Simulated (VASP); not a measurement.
## EuIn under changes of volume

One of the cells (31.582 Å³/atom); the others are scaled copies at fixed shape and fractional positions:

```
CELL_PARAMETERS angstrom
3.81969 0.00000 0.00000
0.00000 3.81969 0.00000
0.00000 0.00000 4.32922
ATOMIC_POSITIONS crystal
Eu 0.00000 0.00000 0.00000
In 0.50000 0.50000 0.50000
```

The cell comes from a database or a generator and needn't be the stable form of this composition.

| Property | Result |
| --- | --- |
| Program | VASP 6.6.1 |
| Functional | PBE |
| Potentials or basis | VASP PAW PBE potentials, release 64 (Eu, In_d) |
| Cutoff | 520 eV |
| k mesh | 7 × 7 × 6 |
| Occupations | fermi-dirac, width 0.05 eV |
| Spin | collinear spin, ferromagnetic start |
| Starting moments | [7.0, 0.0] μB |

```csv
volume (Å³/atom),energy over the lowest point (meV/atom),pressure (GPa)
29.105,?,?
29.724,2.74,1.0
30.343,0.00,0.2
31.582,2.76,-1.1
32.201,7.72,-1.6
32.820,14.68,-2.1
```

Task: What does the run at 29.105 Å³/atom give?

Result: Energy over the lowest point 8.67 meV/atom; pressure 1.9 GPa.

Worked out: A Birch-Murnaghan fit of order 3 (a polynomial in V^(-2/3)) to the other rows has its minimum at 30.62 Å³/atom with B0 = V·E''(V) = 35 GPa and B' = 4.6 at fixed shape and positions, which overstates the stiffness. It gives 8.69 meV/atom at 29.105 Å³/atom, against the run's 8.67, and -dE/dV = 2.0 GPa, against 1.9.

Energies are extrapolated to zero smearing.

Caveats: without U or exact exchange the f levels are misplaced, which can shift volumes.

Time and hardware: 6 timed runs behind this (PBE equation of state; inputs of 2 atoms) took 1.9 to 2.8 min of wall time each (median 2.3 min), on one MPI rank of Intel Xeon Platinum 8559C (Emerald Rapids). Launch command: `mpirun -np 1 vasp_std > vasp.out`. The hosts were shared with other jobs.
